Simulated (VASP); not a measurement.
# OsRu (P-6m2) in VASP: notebook

The runs below take OsRu through single point, with PBEsol.

Everything below comes from runs of VASP 6.6.1. Logs are shortened: lines on timing, memory, paths and dates and some standing lists are left out, and cuts for length are marked.

**1. The cell of the first run**

Symmetry: P-6m2, No. 187, hexagonal system. The conventional cell has a = 2.613 Å, b = 2.613 Å, c = 4.121 Å, α = 90.00°, β = 90.00°, γ = 120.00°. Within 3.4 Å of Ru (site symmetry -6m2) lie 6 Os at 2.55 Å and 6 Ru at 2.61 Å. Os (site symmetry -6m2) has 6 Ru at 2.55 Å and 6 Os at 2.61 Å within 3.4 Å.

**2. Single point, PBEsol**

INCAR

```
SYSTEM = OsRu
ALGO = Normal
EDIFF = 1E-7
ENCUT = 520
GGA = PS
ISIF = 2
ISMEAR = 1
LASPH = .True.
LCHARG = .False.
LREAL = .False.
LWAVE = .False.
NBANDS = 18
NELM = 60
PREC = Accurate
SIGMA = 0.1
```

KPOINTS

```
k-points
0
Gamma
  12 12 7
  0 0 0
```

POSCAR

```
OsRu
1.0
    2.6132504137      0.0000000000      0.0000000000
   -1.3066252068      2.2631412402      0.0000000000
    0.0000000000      0.0000000000      4.1209277854
Ru Os
1 1
Direct
    0.3333333333      0.6666666667      0.0000000000
    0.6666666667      0.3333333333      0.5000000000
```

Potentials or basis: VASP PAW PBE potentials, release 64 (Ru_pv, Os).

The run is started by

```bash
cat potpaw_PBE.64/Ru_pv/POTCAR potpaw_PBE.64/Os/POTCAR > POTCAR
mpirun -np 1 vasp_std > vasp.out
```

OUTCAR:

```text
SYSTEM = OsRu
   EDIFF = 1E-7
   ENCUT = 520
   GGA = PS
   ISIF = 2
   ISMEAR = 1
   LASPH = .True.
   LREAL = .False.
   NELM = 60
   PREC = Accurate

 ion  position               nearest neighbor table
   1  0.333  0.667  0.000-   2 2.55   2 2.55   2 2.55   2 2.55   2 2.55   2 2.55
   2  0.667  0.333  0.500-   1 2.55   1 2.55   1 2.55   1 2.55   1 2.55   1 2.55

  LATTYP: Found a hexagonal cell.
 ALAT       =     2.6132504137
 C/A-ratio  =     1.5769356675

  Lattice vectors:

 A1 = (   2.6132504137,   0.0000000000,   0.0000000000)
 A2 = (  -1.3066252068,   2.2631412402,   0.0000000000)
 A3 = (   0.0000000000,   0.0000000000,   4.1209277854)

Analysis of symmetry for initial positions (statically):
=====================================================================
 Subroutine PRICEL returns:
 Original cell was already a primitive cell.

 Routine SETGRP: Setting up the symmetry group for a
 hexagonal supercell.

 Subroutine GETGRP returns: Found 12 space group operations
 (whereof 12 operations were pure point group operations)
 out of a pool of 24 trial point group operations.

The static configuration has the point symmetry D_3h.

Analysis of symmetry for dynamics (positions and initial velocities):
=====================================================================
 Subroutine PRICEL returns:
 Original cell was already a primitive cell.

 Routine SETGRP: Setting up the symmetry group for a
 hexagonal supercell.

 Subroutine GETGRP returns: Found 12 space group operations
 (whereof 12 operations were pure point group operations)
 out of a pool of 24 trial point group operations.

The dynamic configuration has the point symmetry D_3h.

 Subroutine INISYM returns: Found 12 space group operations
 (whereof 12 operations are pure point group operations),
 and found     1 'primitive' translations

----------------------------------------------------------------------------------------

                                     Primitive cell

  volume of cell :      24.3718

  direct lattice vectors                    reciprocal lattice vectors
     2.613250414  0.000000000  0.000000000     0.382665203  0.220931858  0.000000000
    -1.306625207  2.263141240  0.000000000     0.000000000  0.441863717  0.000000000
     0.000000000  0.000000000  4.120927785     0.000000000  0.000000000  0.242663801

  length of vectors
     2.613250414  2.613250410  4.120927785     0.441863716  0.441863717  0.242663801

  position of ions in fractional coordinates (direct lattice)
     0.333333333  0.666666667  0.000000000
     0.666666667  0.333333333  0.500000000

  ion indices of the primitive-cell ions
   primitive index   ion index
                 1           1
                 2           2

----------------------------------------------------------------------------------------

 KPOINTS: k-points

Automatic generation of k-mesh.
 Grid dimensions read from file:
 generate k-points for:   12   12    7

 Generating k-lattice:

  Cartesian coordinates                     Fractional coordinates (reciprocal lattice)
     0.031888767  0.018410988  0.000000000     0.083333333  0.000000000  0.000000000
     0.000000000  0.036821976  0.000000000     0.000000000  0.083333333  0.000000000
     0.000000000  0.000000000  0.034666257     0.000000000  0.000000000  0.142857143

  Length of vectors
     0.036821976  0.036821976  0.034666257

  Shift w.r.t. Gamma in fractional coordinates (k-lattice)
     0.000000000  0.000000000  0.000000000

 Subroutine IBZKPT returns following result:
 ===========================================

 Found     76 irreducible k-points:

 Following reciprocal coordinates:
            Coordinates               Weight
  0.000000  0.000000  0.000000      1.000000
  0.083333  0.000000  0.000000      6.000000
  0.166667  0.000000  0.000000      6.000000
  0.250000  0.000000  0.000000      6.000000
  0.333333  0.000000  0.000000      6.000000
  0.416667 -0.000000  0.000000      6.000000
[... 16 lines left out ...]
  0.250000  0.000000  0.142857     12.000000
  0.333333  0.000000  0.142857     12.000000
 [... further k-points ...]
   k-points           NKPTS =     76   k-points in BZ     NKDIM =     76   number of bands    NBANDS=     18
   number of dos      NEDOS =    301   number of ions     NIONS =      2
   total plane-waves  NPLWV =  12800
   dimension x,y,z NGX =    20 NGY =   20 NGZ =   32
   dimension x,y,z NGXF=    40 NGYF=   40 NGZF=   64
   ions per type =               1   1
   NGX,Y,Z   is equivalent  to a cutoff of  12.72, 12.72, 12.91 a.u.
   NGXF,Y,Z  is equivalent  to a cutoff of  25.45, 25.45, 25.82 a.u.
 SYSTEM =  OsRu
   PREC   = accura    normal or accurate (medium, high low for compatibility)
   ISTART =      0    job   : 0-new  1-cont  2-samecut
   ICHARG =      2    charge: 1-file 2-atom 10-const
   ISPIN  =      1    spin polarized calculation?
   LNONCOLLINEAR =      F non collinear calculations
   LSORBIT =      F    spin-orbit coupling
   LASPH  =      T    aspherical Exc in radial PAW
   ENCUT  =  520.0 eV  38.22 Ry    6.18 a.u.   4.86  4.86  7.66*2*pi/ulx,y,z
   NELM   =     60;   NELMIN=  2; NELMDL= -5     # of ELM steps
   EDIFF  = 0.1E-06   stopping-criterion for ELM
   LREAL  =      F    real-space projection
   EDIFFG = 0.1E-05   stopping-criterion for IOM
   NSW    =      0    number of steps for IOM
   IBRION =     -1    ionic relax: 0-MD 1-quasi-New 2-CG
   NFREE  =      0    steps in history (QN), initial steepest desc. (CG)
   ISIF   =      2    stress and relaxation
   ISYM   =      2    0-nonsym 1-usesym 2-fastsym
   POTIM  = 0.5000    time-step for ionic-motion
   TEBEG  =    0.0;   TEEND  =   0.0 temperature during run
   PSTRESS=    0.0 pullay stress
   NELECT =      22.0000    total number of electrons
   NUPDOWN=      -1.0000    fix difference up-down
   EMIN   =  10.00;   EMAX   =-10.00  energy-range for DOS
   EFERMI =   0.00;   METHOD = LEGACY
   ISMEAR =     1;   SIGMA  =   0.10  broadening in eV -4-tet -1-fermi 0-gaus
   EFERMI_NEDOS =   21; number of points for ismear=-14 and -15
   IALGO  =     38    algorithm
   IMIX   =      4    mixing-type and parameters
     AMIX     =   0.40;   BMIX     =  1.00
     AMIX_MAG =   1.60;   BMIX_MAG =  1.00
  volume/ion in A,a.u.               =      12.19        82.23
  Fermi-wavevector in a.u.,A,eV,Ry     =   1.582170  2.989868 34.058948  2.503262
  Thomas-Fermi vector in A             =   2.682134
   LORBIT       =      0    0 simple, 1 ext, 2 COOP (PROOUT), +10 PAW based schemes
   GGA     = PS    functional components
   LHFCALC =     F    Hartree Fock is set to
   AEXX    =    0.0000 exact exchange contribution
   IVDW    =     0    specifies the selected vdW correction
   LEPSILON=     F    determine dielectric tensor
   LRPA    =     F    only Hartree local field effects (RPA)
 non-spin polarized calculation
 Methfessel and Paxton  Order N= 1 SIGMA  =   0.10
  energy-cutoff  :      520.00
  volume of cell :       24.37
 maximum number of plane-waves:       687
 NGX is ok and might be reduce to    20
   NGX =  9   NGY =  9   NGZ = 15

 number of electron      22.0000001 magnetization

 Free energy of the ion-electron system (eV)
  ---------------------------------------------------
  ext. energy  EPLUGINS =         0.00000000
  ---------------------------------------------------
  free energy    TOTEN  =       -21.96797107 eV

  energy without entropy =      -21.96752996  energy(sigma->0) =      -21.96782403

 E-fermi :  13.2142     XC(G=0): -14.9592

 val. band max:       13.1502048939   @ k =   0.1667   0.0833   0.2857
 cond. band min:      13.2267625227   @ k =   0.3333   0.1667   0.2857
 fundamental gap:      0.0765576288
 Fermi energy:        13.2141840679

 k-point     1 :       0.0000    0.0000    0.0000
  band No.  band energies     occupation
      1     -30.2736      2.00000
      2     -29.6040      2.00000
      3     -29.6040      2.00000
      4       2.3513      2.00000
      5       5.2146      2.00000
      6       9.7196      2.00000
[... 10 lines left out ...]
     17      24.5024      0.00000
     18      27.5517      0.00000

 k-point     2 :       0.0833    0.0000    0.0000
  band No.  band energies     occupation
      1     -30.2656      2.00000
      2     -29.6787      2.00000
      3     -29.6209      2.00000
      4       2.6745      2.00000
      5       5.4562      2.00000
      6       9.1792      2.00000
[... 10 lines left out ...]
     17      24.4847      0.00000
     18      28.2007      0.00000

 k-point     3 :       0.1667    0.0000    0.0000
  band No.  band energies     occupation
      1     -30.2439      2.00000
      2     -29.8803      2.00000
      3     -29.6669      2.00000
      4       3.5548      2.00000
      5       6.0205      2.00000
      6       8.5064      2.00000
[... 10 lines left out ...]
     17      24.3251      0.00000
     18      29.6718      0.00000

 k-point     4 :       0.2500    0.0000    0.0000
  band No.  band energies     occupation
      1     -30.2141      2.00000
      2     -30.1492      2.00000
      3     -29.7292      2.00000
      4       4.6544      2.00000
      5       6.2958      2.00000
      6       8.1704      2.00000
[... 10 lines left out ...]
     17      23.9757      0.00000
     18      28.9030      0.00000

 k-point     5 :       0.3333    0.0000    0.0000
  band No.  band energies     occupation
      1     -30.4112      2.00000
      2     -30.1840      2.00000
      3     -29.7910      2.00000
      4       5.2184      2.00000
      5       6.1883      2.00000
      6       7.0059      2.00000
[... 10 lines left out ...]
     17      23.9734      0.00000
     18      25.9439      0.00000

 k-point     6 :       0.4167   -0.0000    0.0000
  band No.  band energies     occupation
      1     -30.5988      2.00000
      2     -30.1618      2.00000
      3     -29.8358      2.00000
      4       5.0671      2.00000
      5       6.1956      2.00000
      6       6.2755      2.00000
[... 10 lines left out ...]
     17      24.1720      0.00000
     18      25.6661      0.00000

 k-point     7 :       0.5000    0.0000    0.0000
  band No.  band energies     occupation
      1     -30.6666      2.00000
      2     -30.1537      2.00000
      3     -29.8522      2.00000
      4       4.9528      2.00000
      5       6.0273      2.00000
      6       6.1812      2.00000
[... 10 lines left out ...]
     17      24.4259      0.00000
     18      26.3236      0.00000

 k-point     8 :       0.0833    0.0833    0.0000
  band No.  band energies     occupation
      1     -30.2508      2.00000
      2     -29.8130      2.00000
      3     -29.6563      2.00000
      4       3.2829      2.00000
      5       5.8798      2.00000
      6       8.6135      2.00000
[... 10 lines left out ...]
     17      24.3924      0.00000
     18      29.2990      0.00000
[... 229 lines left out ...]
     17      23.2555      0.00000
     18      28.7796      0.00000

 k-point    20 :       0.0000    0.0000    0.1429
  band No.  band energies     occupation
      1     -30.2844      2.00000
      2     -29.6042      2.00000
      3     -29.6042      2.00000
      4       2.5936      2.00000
      5       5.3334      2.00000
      6       9.5596      2.00000
[... 10 lines left out ...]
     17      25.5751      0.00000
     18      27.0418      0.00000

 k-point    21 :       0.0833    0.0000    0.1429
  band No.  band energies     occupation
      1     -30.2757      2.00000
      2     -29.6787      2.00000
      3     -29.6212      2.00000
      4       2.9108      2.00000
      5       5.5793      2.00000
      6       9.1566      2.00000
[... 10 lines left out ...]
     17      25.5724      0.00000
     18      27.6804      0.00000

 k-point    22 :       0.1667    0.0000    0.1429
  band No.  band energies     occupation
      1     -30.2516      2.00000
      2     -29.8795      2.00000
      3     -29.6673      2.00000
      4       3.7609      2.00000
      5       6.1537      2.00000
      6       8.5490      2.00000
[... 10 lines left out ...]
     17      25.4727      0.00000
     18      29.2272      0.00000

 k-point    23 :       0.2500    0.0000    0.1429
  band No.  band energies     occupation
      1     -30.2192      2.00000
      2     -30.1467      2.00000
      3     -29.7298      2.00000
      4       4.7551      2.00000
      5       6.4276      2.00000
      6       8.0611      2.00000
[... 10 lines left out ...]
     17      25.2924      0.00000
     18      29.1099      0.00000

 k-point    24 :       0.3333    0.0000    0.1429
  band No.  band energies     occupation
      1     -30.4091      2.00000
      2     -30.1847      2.00000
      3     -29.7917      2.00000
      4       5.1582      2.00000
      5       6.1347      2.00000
      6       7.4331      2.00000
[... 10 lines left out ...]
     17      24.9826      0.00000
     18      27.0731      0.00000

 [... further k-points ...]
[... 5 lines left out ...]
  --------------------------------------------------------------------------------------
  -------------------------------------------------------------------------------------
  Total        8.3339218      8.3339218      9.5985328      0.0000000      0.0000000      0.0000000
  in kB      547.8634301    547.8634280    630.9976554      0.0000000      0.0000000      0.0000000
  external PRESSURE =     575.5748378 kB  Pullay stress =       0.0000000 kB

 VOLUME and BASIS-vectors are now :
 -----------------------------------------------------------------------------
  energy-cutoff  :      520.00
  volume of cell :       24.37
      direct lattice vectors                 reciprocal lattice vectors
     2.613250414  0.000000000  0.000000000     0.382665203  0.220931858  0.000000000
    -1.306625207  2.263141240  0.000000000     0.000000000  0.441863717  0.000000000
     0.000000000  0.000000000  4.120927785     0.000000000  0.000000000  0.242663801

 POSITION                                       TOTAL-FORCE (eV/Angst)
 -----------------------------------------------------------------------------------
     -0.00000      1.50876      0.00000        -0.000000      0.000000      0.000000
      1.30663      0.75438      2.06046         0.000000     -0.000000      0.000000
 -----------------------------------------------------------------------------------
    total drift:                                0.000000     -0.000000     -0.000000

  FREE ENERGIE OF THE ION-ELECTRON SYSTEM (eV)
  ---------------------------------------------------
  free  energy   TOTEN  =       -21.9679710691 eV

  energy  without entropy=      -21.9675299559  energy(sigma->0) =      -21.96782403
```

It took 28 s on 1 thread of AMD EPYC 7R43 (Zen 3), shared host; peak memory 0.13 GiB.

What came out:

| Quantity | Value |
| --- | --- |
| Free energy | -21.9680 eV |
| Pressure | 57.6 GPa |
| Band gap on the k mesh | zero (band 11 reaches 14.89 eV, above the bottom of band 12 at 11.13 eV) |

Caveat: the PAW data sets were made with another functional, which shifts forces and pressure a little; spin-orbit coupling is left out, which moves the levels of the heavy elements.

**3. Single point, PBEsol**

This run uses another cell than the first one, of 12.74 Å³/atom, 1.045 times its volume.

INCAR

```
PREC = Accurate
ENCUT = 520
EDIFF = 1E-6
ISMEAR = 1
SIGMA = 0.1
LREAL = F
LASPH = T
NELM = 80
ALGO = Normal
ISIF = 2
LWAVE = F
LCHARG = F
GGA = PS
NBANDS = 18
```

KPOINTS

```
Automatic mesh
0
Gamma
  12 12 7
```

POSCAR

```
OsRu
1.0
    2.6522599024      0.0000000000      0.0000000000
   -1.3261299512      2.2969244483      0.0000000000
    0.0000000000      0.0000000000      4.1824432395
Ru Os
1 1
Direct
    0.3333333333      0.6666666667      0.0000000000
    0.6666666667      0.3333333333      0.5000000000
```

Potentials or basis: VASP PAW PBE potentials, release 64 (Ru_pv, Os).

The run is started by

```bash
cat potpaw_PBE.64/Ru_pv/POTCAR potpaw_PBE.64/Os/POTCAR > POTCAR
mpirun -np 1 vasp_std > vasp.out
```

It took 26 s on 1 thread of AMD EPYC 7R43 (Zen 3), shared host; peak memory 0.12 GiB.

It converged, with:

```yaml
Free_energy: -22.2713 eV
Pressure: 31.0 GPa
Band_gap_on_the_k_mesh: zero (band 11 reaches 13.95 eV, above the bottom of band 12 at 10.45 eV)
```

Stress tensor (GPa, compression positive):
```
28.98  0.00  0.00
 0.00 28.98  0.00
 0.00  0.00 34.98
```

Levels at points of the mesh, in eV from the Fermi level:
| k point | band 9 | band 10 | band 11 | band 12 | band 13 | band 14 |
| --- | --- | --- | --- | --- | --- | --- |
| (0.00, 0.00, 0.00) | -2.38 | -2.38 | -1.75 | -1.75 | 0.65 | 1.60 |
| (0.50, 0.00, 0.00) | -2.60 | -1.91 | 1.55 | 2.61 | 2.88 | 4.48 |

Caveat: the PAW data sets were made with another functional, which shifts forces and pressure a little; spin-orbit coupling is left out, which moves the levels of the heavy elements.

**4. Single point, PBEsol**

This run uses another cell than the first one, of 13.29 Å³/atom, 1.091 times its volume.

INCAR

```
ALGO     = Normal         # electronic algorithm
EDIFF    = 1E-7           # SCF threshold, eV
ENCUT    = 520            # plane-wave cutoff, eV
GGA      = PS             # functional
ISIF     = 2              # what is computed and relaxed
ISMEAR   = 1              # smearing method
LASPH    = T              # aspherical terms in the spheres
LCHARG   = T              # write CHGCAR
LELF     = T              # ELF
LREAL    = F              # projectors in reciprocal space
LVHAR    = T            
LWAVE    = F              # write WAVECAR
NBANDS   = 18             # bands
NELM     = 60             # most SCF steps
PREC     = Accurate       # precision mode
SIGMA    = 0.1            # smearing width, eV
```

KPOINTS

```
k-points
0
Gamma
  12 12 7
```

POSCAR

```
OsRu
1.0
    2.6901544493      0.0000000000      0.0000000000
   -1.3450772247      2.3297420885      0.0000000000
    0.0000000000      0.0000000000      4.2422005022
Ru Os
1 1
Direct
    0.3333333333      0.6666666667      0.0000000000
    0.6666666667      0.3333333333      0.5000000000
```

The run is started by

```bash
cat potpaw_PBE.64/Ru_pv/POTCAR potpaw_PBE.64/Os/POTCAR > POTCAR
mpirun -np 1 vasp_std > vasp.out
```

Run time: 30 s. Hardware: 1 thread of AMD EPYC 7R43 (Zen 3), shared host; peak memory 0.13 GiB.

The run converged. Its results:

* Free energy: -22.4112 eV
* Pressure: 10.1 GPa
* Band gap on the k mesh: zero (band 11 reaches 13.08 eV, above the bottom of band 12 at 9.81 eV)

Stress tensor (GPa, compression positive):
```
 8.70  0.00  0.00
 0.00  8.70  0.00
 0.00  0.00 12.78
```

Levels at points of the mesh, in eV from the Fermi level:
| k point | band 9 | band 10 | band 11 | band 12 | band 13 | band 14 |
| --- | --- | --- | --- | --- | --- | --- |
| (0.00, 0.00, 0.00) | -2.23 | -2.23 | -1.65 | -1.65 | 0.61 | 1.50 |
| (0.50, 0.00, 0.00) | -2.47 | -1.81 | 1.44 | 2.42 | 2.68 | 4.21 |

Caveat: the PAW data sets were made with another functional, which shifts forces and pressure a little; spin-orbit coupling is left out, which moves the levels of the heavy elements.

**5. Single point, PBEsol**

This run uses another cell than the first one, of 13.85 Å³/atom, 1.136 times its volume.

INCAR

```
SYSTEM = OsRu
  PREC = Accurate
  ENCUT = 520
  EDIFF = 1E-6
  ISMEAR = 1
  SIGMA = 0.1
  LREAL = .False.
  LASPH = .True.
  NELM = 100
  ALGO = Normal
  ISIF = 2
  LWAVE = .False.
  LCHARG = .False.
  GGA = PS
  NBANDS = 18
```

KPOINTS

```
Automatic mesh
0
Gamma
  12 12 7
  0 0 0
```

POSCAR

```
OsRu
1.0
    2.7270104600      0.0000000000      0.0000000000
   -1.3635052300      2.3616603300      0.0000000000
    0.0000000000      0.0000000000      4.3003200600
Ru Os
1 1
Direct
    0.3333333333      0.6666666667      0.0000000000
    0.6666666667      0.3333333333      0.5000000000
```

The run is started by

```bash
cat potpaw_PBE.64/Ru_pv/POTCAR potpaw_PBE.64/Os/POTCAR > POTCAR
mpirun -np 1 vasp_std > vasp.out
```

It took 26 s on 1 thread of AMD EPYC 7R43 (Zen 3), shared host; peak memory 0.13 GiB.

The run converged. Its results:

- Free energy: -22.4224 eV
- Pressure: -6.4 GPa
- Band gap on the k mesh: zero (band 11 reaches 12.28 eV, above the bottom of band 12 at 9.22 eV)

Stress tensor (GPa, compression positive):
```
-7.30  0.00  0.00
 0.00 -7.30  0.00
 0.00  0.00 -4.75
```

Levels at points of the mesh, in eV from the Fermi level:
```tsv
k point	band 7	band 8	band 9	band 10	band 11	band 12	band 13	band 14	band 15	band 16
(0.00, 0.00, 0.00)	-2.88	-2.62	-2.10	-2.10	-1.55	-1.55	0.59	1.41	1.41	9.65
(0.50, 0.00, 0.00)	-3.33	-2.42	-2.34	-1.71	1.34	2.26	2.49	3.97	5.90	9.99
```

Caveat: the PAW data sets were made with another functional, which shifts forces and pressure a little; spin-orbit coupling is left out, which moves the levels of the heavy elements.

(Part 1 of 2 ends here.)
